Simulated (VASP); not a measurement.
# Cd7F16 (a cell with a defect) in VASP: electric field gradients with HSE06

Aim: the electric field gradients of Cd7F16 (a cell with a defect) with HSE06.

Program: VASP 6.6.1. These are calculated values, not measurements. Logs are shortened: lines on timing, memory, paths and dates and some standing lists are left out, and cuts for length are marked.

### 1 The cell of the first run

The cell holds a defect, 23 atoms: a = 7.752 Å, b = 7.752 Å, c = 7.752 Å, α = 60.00°, β = 60.00°, γ = 60.00°.

### 2 Electric field gradients, HSE06, collinear spin

Input file POSCAR:

```
Cd7F16
1.0
    0.0000000000      5.4812345704      5.4812345704
    5.4812345704      0.0000000000      5.4812345704
    5.4812345704      5.4812345704      0.0000000000
Cd F
7 16
Direct
    0.0005046303     -0.0012335189      0.0003503165
    0.0005686729     -0.0012006019      0.5002968236
    0.0006460911      0.4988430738      0.0003016491
    0.0005287229      0.4988020894      0.5002893517
    0.5004843169     -0.0011496848      0.0003591356
    0.5006093271     -0.0010848791      0.5001456909
    0.5005103958      0.4988573092      0.0003133641
    0.1106211508      0.1330716206      0.1253591456
    0.3755941612      0.3570801947      0.3553100701
    0.1352304076      0.1092136211      0.6309113704
    0.3584123675      0.3737140187      0.9121659472
    0.1173113169      0.6376817679      0.1342258873
    0.3695726270      0.9028690868      0.3532817790
    0.0965918261      0.6301418118      0.6260546205
    0.3613632337      0.8809272814      0.8912594148
    0.6395732658      0.1163530855      0.1099066303
    0.9044160036      0.3672653555      0.3748933939
    0.6312653506      0.0947038562      0.6473189166
    0.8833570504      0.3598635792      0.8663552984
    0.6429280690      0.6238933943      0.0884144337
    0.8662095416      0.8883826964      0.3696440638
    0.6254023790      0.6409038591      0.6451150488
    0.8903803178      0.8649544280      0.8750077353
```

Input file INCAR.step1:

```
PREC = Accurate
ENCUT = 520
ISMEAR = -1
SIGMA = 0.01
LREAL = Auto
LASPH = True
NELM = 150
ALGO = Normal
ISIF = 2
LWAVE = True
LCHARG = False
ISPIN = 2
MAGMOM = 0 0.01 0.01 0.03 0.03 0.01 0.06 0.02 0.13 0.02 0.13 0.03 0.08 0.08 0.03 0.03 0.08 0.08 0.03 0.13 0.02 0.13 0.02
LORBIT = 11
NUPDOWN = 1.0
GGA = PE
EDIFF = 1E-5
NELECT = 197.0
NBANDS = 119
LUSENCCL = False
```

Input file INCAR.step2:

```
PREC = Accurate
ENCUT = 520
EDIFF = 1E-8
ISMEAR = -1
SIGMA = 0.01
LREAL = Auto
LASPH = True
NELM = 150
ALGO = Normal
ISIF = 2
LWAVE = False
LCHARG = False
ISPIN = 2
MAGMOM = 0 0.01 0.01 0.03 0.03 0.01 0.06 0.02 0.13 0.02 0.13 0.03 0.08 0.08 0.03 0.03 0.08 0.08 0.03 0.13 0.02 0.13 0.02
LORBIT = 11
NUPDOWN = 1.0
GGA = PE
LHFCALC = True
HFSCREEN = 0.2079
PRECFOCK = Fast
LEFG = True
ISTART = 1
NELECT = 197.0
NBANDS = 119
LUSENCCL = False
```

Input file KPOINTS:

```
regular mesh
0
Gamma
  1 1 1
```

Potentials or basis: VASP PAW PBE potentials, release 64 (Cd, F).

On the command line:

```console
> cat potpaw_PBE.64/Cd/POTCAR potpaw_PBE.64/F/POTCAR > POTCAR
> cp INCAR.step1 INCAR
> mpirun -np 1 vasp_std > vasp.out
> cp INCAR.step2 INCAR
> mpirun -np 1 vasp_std > vasp.out
```

OUTCAR:

```text
PREC = Accurate
   ENCUT = 520
   EDIFF = 1E-8
   ISMEAR = -1
   LREAL = Auto
   LASPH = True
   NELM = 150
   ISIF = 2
   ISPIN = 2
   LORBIT = 11
   NUPDOWN = 1.0
   GGA = PE
   LHFCALC = True
   HFSCREEN = 0.2079
   PRECFOCK = Fast
   ISTART = 1
   NELECT = 197.0

 ion  position               nearest neighbor table
   1  0.001  0.999  0.000-  15 2.29  16 2.29  12 2.29  19 2.29  23 2.34  21 2.34   8 2.34  10 2.34

   2  0.001  0.999  0.500-  17 2.34  14 2.34  13 2.34  18 2.35  23 2.37   8 2.38  21 2.38  10 2.38

   3  0.001  0.499  0.000-  20 2.27  11 2.28   8 2.32  23 2.32  14 2.38  17 2.38  12 2.47  19 2.47
[... 11 lines left out ...]
  10  0.135  0.109  0.631-   6 2.31   1 2.34   2 2.38   4 2.47
  11  0.358  0.374  0.912-   7 2.26   3 2.28   5 2.39
  12  0.117  0.638  0.134-   1 2.29   4 2.32   7 2.43   3 2.47
  13  0.370  0.903  0.353-   5 2.24   2 2.34   6 2.38
  14  0.097  0.630  0.626-   4 2.24   2 2.34   3 2.38
  15  0.361  0.881  0.891-   1 2.29   5 2.32   7 2.42   6 2.48
  16  0.640  0.116  0.110-   1 2.29   5 2.32   7 2.42   6 2.47
  17  0.904  0.367  0.375-   4 2.24   2 2.34   3 2.38
  18  0.631  0.095  0.647-   5 2.24   2 2.35   6 2.37
  19  0.883  0.360  0.866-   1 2.29   4 2.32   7 2.43   3 2.47
  20  0.643  0.624  0.088-   7 2.26   3 2.27   5 2.39
  21  0.866  0.888  0.370-   6 2.32   1 2.34   2 2.38   4 2.47
  22  0.625  0.641  0.645-   7 2.26   6 2.28   4 2.39
  23  0.890  0.865  0.875-   3 2.32   1 2.34   2 2.37   5 2.47

  LATTYP: Found a face centered cubic cell.
 ALAT       =    10.9624691408

  Lattice vectors:

 A1 = (   0.0000000000,   5.4812345704,   5.4812345704)
 A2 = (   5.4812345704,   0.0000000000,   5.4812345704)
 A3 = (   5.4812345704,   5.4812345704,   0.0000000000)

Analysis of symmetry for initial positions (statically):
=====================================================================
 Subroutine PRICEL returns:
 Original cell was already a primitive cell.

 Routine SETGRP: Setting up the symmetry group for a
 face centered cubic supercell.

 Subroutine GETGRP returns: Found  1 space group operations
 (whereof  1 operations were pure point group operations)
 out of a pool of 48 trial point group operations.

The static configuration has the point symmetry C_1 .

Analysis of symmetry for dynamics (positions and initial velocities):
=====================================================================
 Subroutine PRICEL returns:
 Original cell was already a primitive cell.

 Routine SETGRP: Setting up the symmetry group for a
 face centered cubic supercell.

 Subroutine GETGRP returns: Found  1 space group operations
 (whereof  1 operations were pure point group operations)
 out of a pool of 48 trial point group operations.

The dynamic configuration has the point symmetry C_1 .

Analysis of structural, dynamic, and magnetic symmetry:
=====================================================================
 Subroutine PRICEL returns:
 Original cell was already a primitive cell.

 Routine SETGRP: Setting up the symmetry group for a
 face centered cubic supercell.

 Subroutine GETGRP returns: Found  1 space group operations
 (whereof  1 operations were pure point group operations)
 out of a pool of 48 trial point group operations.

The overall configuration has the point symmetry C_1 .

 Subroutine INISYM returns: Found  1 space group operations
 (whereof  1 operations are pure point group operations),
 and found     1 'primitive' translations

----------------------------------------------------------------------------------------

                                     Primitive cell

  volume of cell :     329.3557

  direct lattice vectors                    reciprocal lattice vectors
     0.000000000  5.481234570  5.481234570    -0.091220325  0.091220325  0.091220325
     5.481234570  0.000000000  5.481234570     0.091220325 -0.091220325  0.091220325
     5.481234570  5.481234570  0.000000000     0.091220325  0.091220325 -0.091220325

  length of vectors
     7.751636268  7.751636268  7.751636268     0.157998238  0.157998238  0.157998238

  position of ions in fractional coordinates (direct lattice)
     0.000504630  0.998766481  0.000350316
     0.000568673  0.998799398  0.500296824
[... 131 lines left out ...]
   IVDW    =     0    specifies the selected vdW correction
   LEPSILON=     F    determine dielectric tensor
   LRPA    =     F    only Hartree local field effects (RPA)
 spin polarized calculation
  energy-cutoff  :      520.00
  volume of cell :      329.36
 maximum number of plane-waves:      8801
 NGX is ok and might be reduce to    60
  NGX = 30; NGY = 30; NGZ = 30

 number of electron     197.0000030 magnetization       1.0000000

 Free energy of the ion-electron system (eV)
  ---------------------------------------------------
  ext. energy  EPLUGINS =         0.00000000
  ---------------------------------------------------
  free energy    TOTEN  =      -107.70406810 eV

  energy without entropy =     -107.70406810  energy(sigma->0) =     -107.70406810

 E-fermi :  -3.2430     XC(G=0):  -7.9490

 val. band max:       -3.5185869029   @ k =   0.0000   0.0000   0.0000
 cond. band min:      -2.7799450036   @ k =   0.0000   0.0000   0.0000
 fundamental gap:      0.7386418993
 Fermi energy:        -3.5176420345

 spin component 1

 k-point     1 :       0.0000    0.0000    0.0000
  band No.  band energies     occupation
      1     -26.1059      1.00000
      2     -25.7306      1.00000
      3     -25.7008      1.00000
      4     -25.6903      1.00000
      5     -25.6660      1.00000
      6     -25.6298      1.00000
[... 102 lines left out ...]
    109       7.5994      0.00000
    110       7.9853      0.00000
 Fermi energy:        -3.2429940492

 spin component 2

 k-point     1 :       0.0000    0.0000    0.0000
  band No.  band energies     occupation
      1     -25.9866      1.00000
      2     -25.5845      1.00000
      3     -25.5831      1.00000
      4     -25.5525      1.00000
      5     -25.4817      1.00000
      6     -25.4745      1.00000
[... 102 lines left out ...]
    109       7.6295      0.00000
    110       8.0071      0.00000
 [bands above 110 left out]

------------------------ aborting loop because EDIFF is reached ----------------------------------------

  FORCE on cell =-STRESS in cart. coord.  units (eV):
  Direction    XX          YY          ZZ          XY          YZ          ZX
  --------------------------------------------------------------------------------------
  -------------------------------------------------------------------------------------
  Total        2.8699739      2.5335612      1.8297191     -1.1030154     -0.0035670     -0.0227651
  in kB       13.9612201     12.3247133      8.9008164     -5.3657077     -0.0173518     -0.1107426
  external PRESSURE =      11.7289166 kB  Pullay stress =       0.0000000 kB

 VOLUME and BASIS-vectors are now :
 -----------------------------------------------------------------------------
  energy-cutoff  :      520.00
  volume of cell :      329.36
      direct lattice vectors                 reciprocal lattice vectors
     0.000000000  5.481234570  5.481234570    -0.091220325  0.091220325  0.091220325
     5.481234570  0.000000000  5.481234570     0.091220325 -0.091220325  0.091220325
     5.481234570  5.481234570  0.000000000     0.091220325  0.091220325 -0.091220325

 POSITION                                       TOTAL-FORCE (eV/Angst)
 -----------------------------------------------------------------------------------
      5.47639      0.00469      5.47724         0.000428     -0.001191      0.004587
      8.21690      2.74536      5.47777         0.001205      0.000162     -0.001487
      2.73593      0.00519      2.73782         0.000758     -0.003768     -0.001863
      5.47625      2.74510      2.73695         0.003475      0.003293     -0.001127
      5.47690      2.74524      8.21820        -0.004989     -0.001971     -0.000095
      8.21670      5.48537      8.21925         0.001777      0.001737     -0.001966
[... 15 lines left out ...]
      7.04897      6.96400      6.94092         0.094383      0.107205     -0.030438
      9.53714      9.67651      9.62140        -0.012513     -0.007038     -0.040944
 -----------------------------------------------------------------------------------
    total drift:                                0.007195     -0.009691      0.004113

  FREE ENERGIE OF THE ION-ELECTRON SYSTEM (eV)
  ---------------------------------------------------
  free  energy   TOTEN  =      -107.7040681011 eV

  energy  without entropy=     -107.7040681011  energy(sigma->0) =     -107.70406810

 Electric field gradients (V/A^2)
---------------------------------------------------------------------
 ion       V_xx      V_yy      V_zz      V_xy      V_xz      V_yz
---------------------------------------------------------------------
   1       1.183    -1.449     0.266    14.833     0.209    -0.244
   2      11.112     4.070   -15.182     0.636    -0.089     1.105
   3      10.799   -17.223     6.424    27.723     1.881     1.719
   4     -13.713     5.470     8.242   -39.484    -3.212    -5.709
   5     -13.894     5.641     8.253   -39.631     2.964     6.406
   6      10.509   -17.044     6.534    27.606    -1.884    -3.720
[... 15 lines left out ...]
  22     -22.147    -4.752    26.899    -2.472   -57.247   -78.856
  23      -6.083     2.113     3.970     2.784     2.376   -19.914
---------------------------------------------------------------------

 Electric field gradients after diagonalization (V/A^2)
 (convention: |V_zz| > |V_xx| > |V_yy|)
----------------------------------------------------------------------
 ion       V_xx      V_yy      V_zz     asymmetry (V_yy - V_xx)/ V_zz
----------------------------------------------------------------------
   1      14.758     0.273   -15.031       0.964
   2      11.169     4.077   -15.246       0.465
   3      28.139     6.141   -34.280       0.642
   4      36.735     8.703   -45.437       0.617
   5      37.055     8.622   -45.677       0.622
   6      28.173     6.063   -34.236       0.646
[... 15 lines left out ...]
  22     -93.199   -13.445   106.644       0.748
  23     -18.013    -4.965    22.978       0.568
----------------------------------------------------------------------

           NMR quadrupolar parameters

 Cq : quadrupolar parameter    Cq=e*Q*V_zz/h
 eta: asymmetry parameters     (V_yy - V_xx)/ V_zz
 Q  : nuclear electric quadrupole moment in mb (millibarn)
----------------------------------------------------------------------
 ion       Cq(MHz)       eta       Q (mb)
----------------------------------------------------------------------
   1      -0.036       0.964       1.000
   2      -0.037       0.465       1.000
   3      -0.083       0.642       1.000
   4      -0.110       0.617       1.000
   5      -0.110       0.622       1.000
   6      -0.083       0.646       1.000
[... 15 lines left out ...]
  22       0.258       0.748       1.000
  23       0.056       0.568       1.000
----------------------------------------------------------------------

 total charge

# of ion       s       p       d       tot
------------------------------------------
    1        0.205   0.195   9.730  10.129
    2        0.190   0.170   9.712  10.072
    3        0.195   0.175   9.708  10.079
    4        0.202   0.182   9.697  10.081
    5        0.202   0.182   9.697  10.082
    6        0.195   0.176   9.708  10.079
[... 15 lines left out ...]
   22        1.747   4.349   0.000   6.096
   23        1.745   4.387   0.000   6.133
--------------------------------------------------
tot         29.332  71.195  67.927 168.454

 magnetization (x)

# of ion       s       p       d       tot
------------------------------------------
    1       -0.001  -0.001   0.004   0.002
    2       -0.002  -0.002   0.007   0.002
    3       -0.003  -0.002   0.012   0.007
    4       -0.006  -0.004   0.026   0.017
    5       -0.006  -0.004   0.026   0.017
    6       -0.003  -0.002   0.013   0.007
[... 15 lines left out ...]
   22        0.001   0.108   0.000   0.109
   23        0.000   0.018   0.000   0.018
--------------------------------------------------
tot         -0.024   0.882   0.142   1.000
```

It took 5.2 min on 1 × NVIDIA H100 80GB with 1 thread of Intel Xeon Platinum 8481C at 2.70GHz (Sapphire Rapids), shared host; peak memory 1.4 GiB.

Results:

```
Free energy                                           : -107.7041 eV
Largest force                                         : 0.146 eV/Å
Net moment                                            : 1.00 μB per cell
Site moments                                          : Cd +0.00, +0.01, +0.02, +0.04 (each value once); F +0.02, +0.11, +0.03, +0.07 (each value once) μB
Largest electric field gradient by atom               : Cd -15.0, -15.2, -34.3, -45.4, -45.7, -34.2, +16.4; F +23.1, +106.6, +22.7, +105.7, +32.1, +82.6, +82.9, +31.9, +83.0, +32.3, +105.9, +22.6, +23.0 (each value once) V/Å²
Valence electrons inside the program's atomic spheres : Cd 10.13, 10.07, 10.08 (each value once); F 6.13, 6.10 (each value once)
```

Forces on the atoms (eV/Å):
```
Cd   0.000 -0.001  0.005
Cd   0.001  0.000 -0.001
Cd   0.001 -0.004 -0.002
Cd   0.003  0.003 -0.001
Cd  -0.005 -0.002  0.000
Cd   0.002  0.002 -0.002
Cd  -0.001  0.001  0.006
F    0.012  0.006  0.039
F   -0.092 -0.108  0.030
F   -0.012 -0.005  0.038
F    0.093  0.106  0.033
F   -0.065  0.038 -0.007
F    0.057 -0.046  0.079
F    0.054 -0.047 -0.085
F   -0.065  0.039  0.008
F    0.065 -0.035 -0.008
F   -0.056  0.043  0.083
F   -0.056  0.048 -0.082
F    0.064 -0.037  0.007
F   -0.093 -0.108 -0.030
F    0.013  0.007 -0.037
F    0.094  0.107 -0.030
F   -0.013 -0.007 -0.041
```

Electric field gradients, principal values (V/Å²):
```
atom    least   middle  greatest (by size)
1 Cd    0.273   14.758             -15.031
2 Cd    4.077   11.169             -15.246
3 Cd    6.141   28.139             -34.280
4 Cd    8.703   36.735             -45.437
5 Cd    8.622   37.055             -45.677
6 Cd    6.063   28.173             -34.236
7 Cd   -7.726   -8.665              16.391
 8 F   -5.026  -18.044              23.071
 9 F  -13.472  -93.152             106.624
10 F   -5.062  -17.633              22.695
11 F  -12.767  -92.919             105.686
12 F  -10.904  -21.168              32.072
13 F   -3.288  -79.270              82.559
14 F   -3.406  -79.497              82.902
15 F  -10.101  -22.040              32.140
16 F  -10.326  -21.601              31.927
17 F   -3.536  -79.456              82.992
18 F   -3.251  -79.312              82.563
19 F  -10.733  -21.545              32.278
20 F  -12.841  -93.035             105.876
21 F   -4.994  -17.583              22.577
22 F  -13.445  -93.199             106.644
23 F   -4.965  -18.013              22.978
```

Caveat: the k points lie up to 0.99 Å⁻¹ apart, too coarse for converged energies, forces and pressures; the cell carries a net charge on a neutralising background, which shifts energy and pressure; the cell is charged against a uniform background, so pressure and absolute levels hang on convention; without QUAD_EFG the Cq values of the log hold for a quadrupole moment of 1 mb, not for the nuclei; the PAW data sets were made with another functional, which shifts forces and pressure a little; the total moment is fixed, so each spin has its own Fermi level and the state may be an excited one.
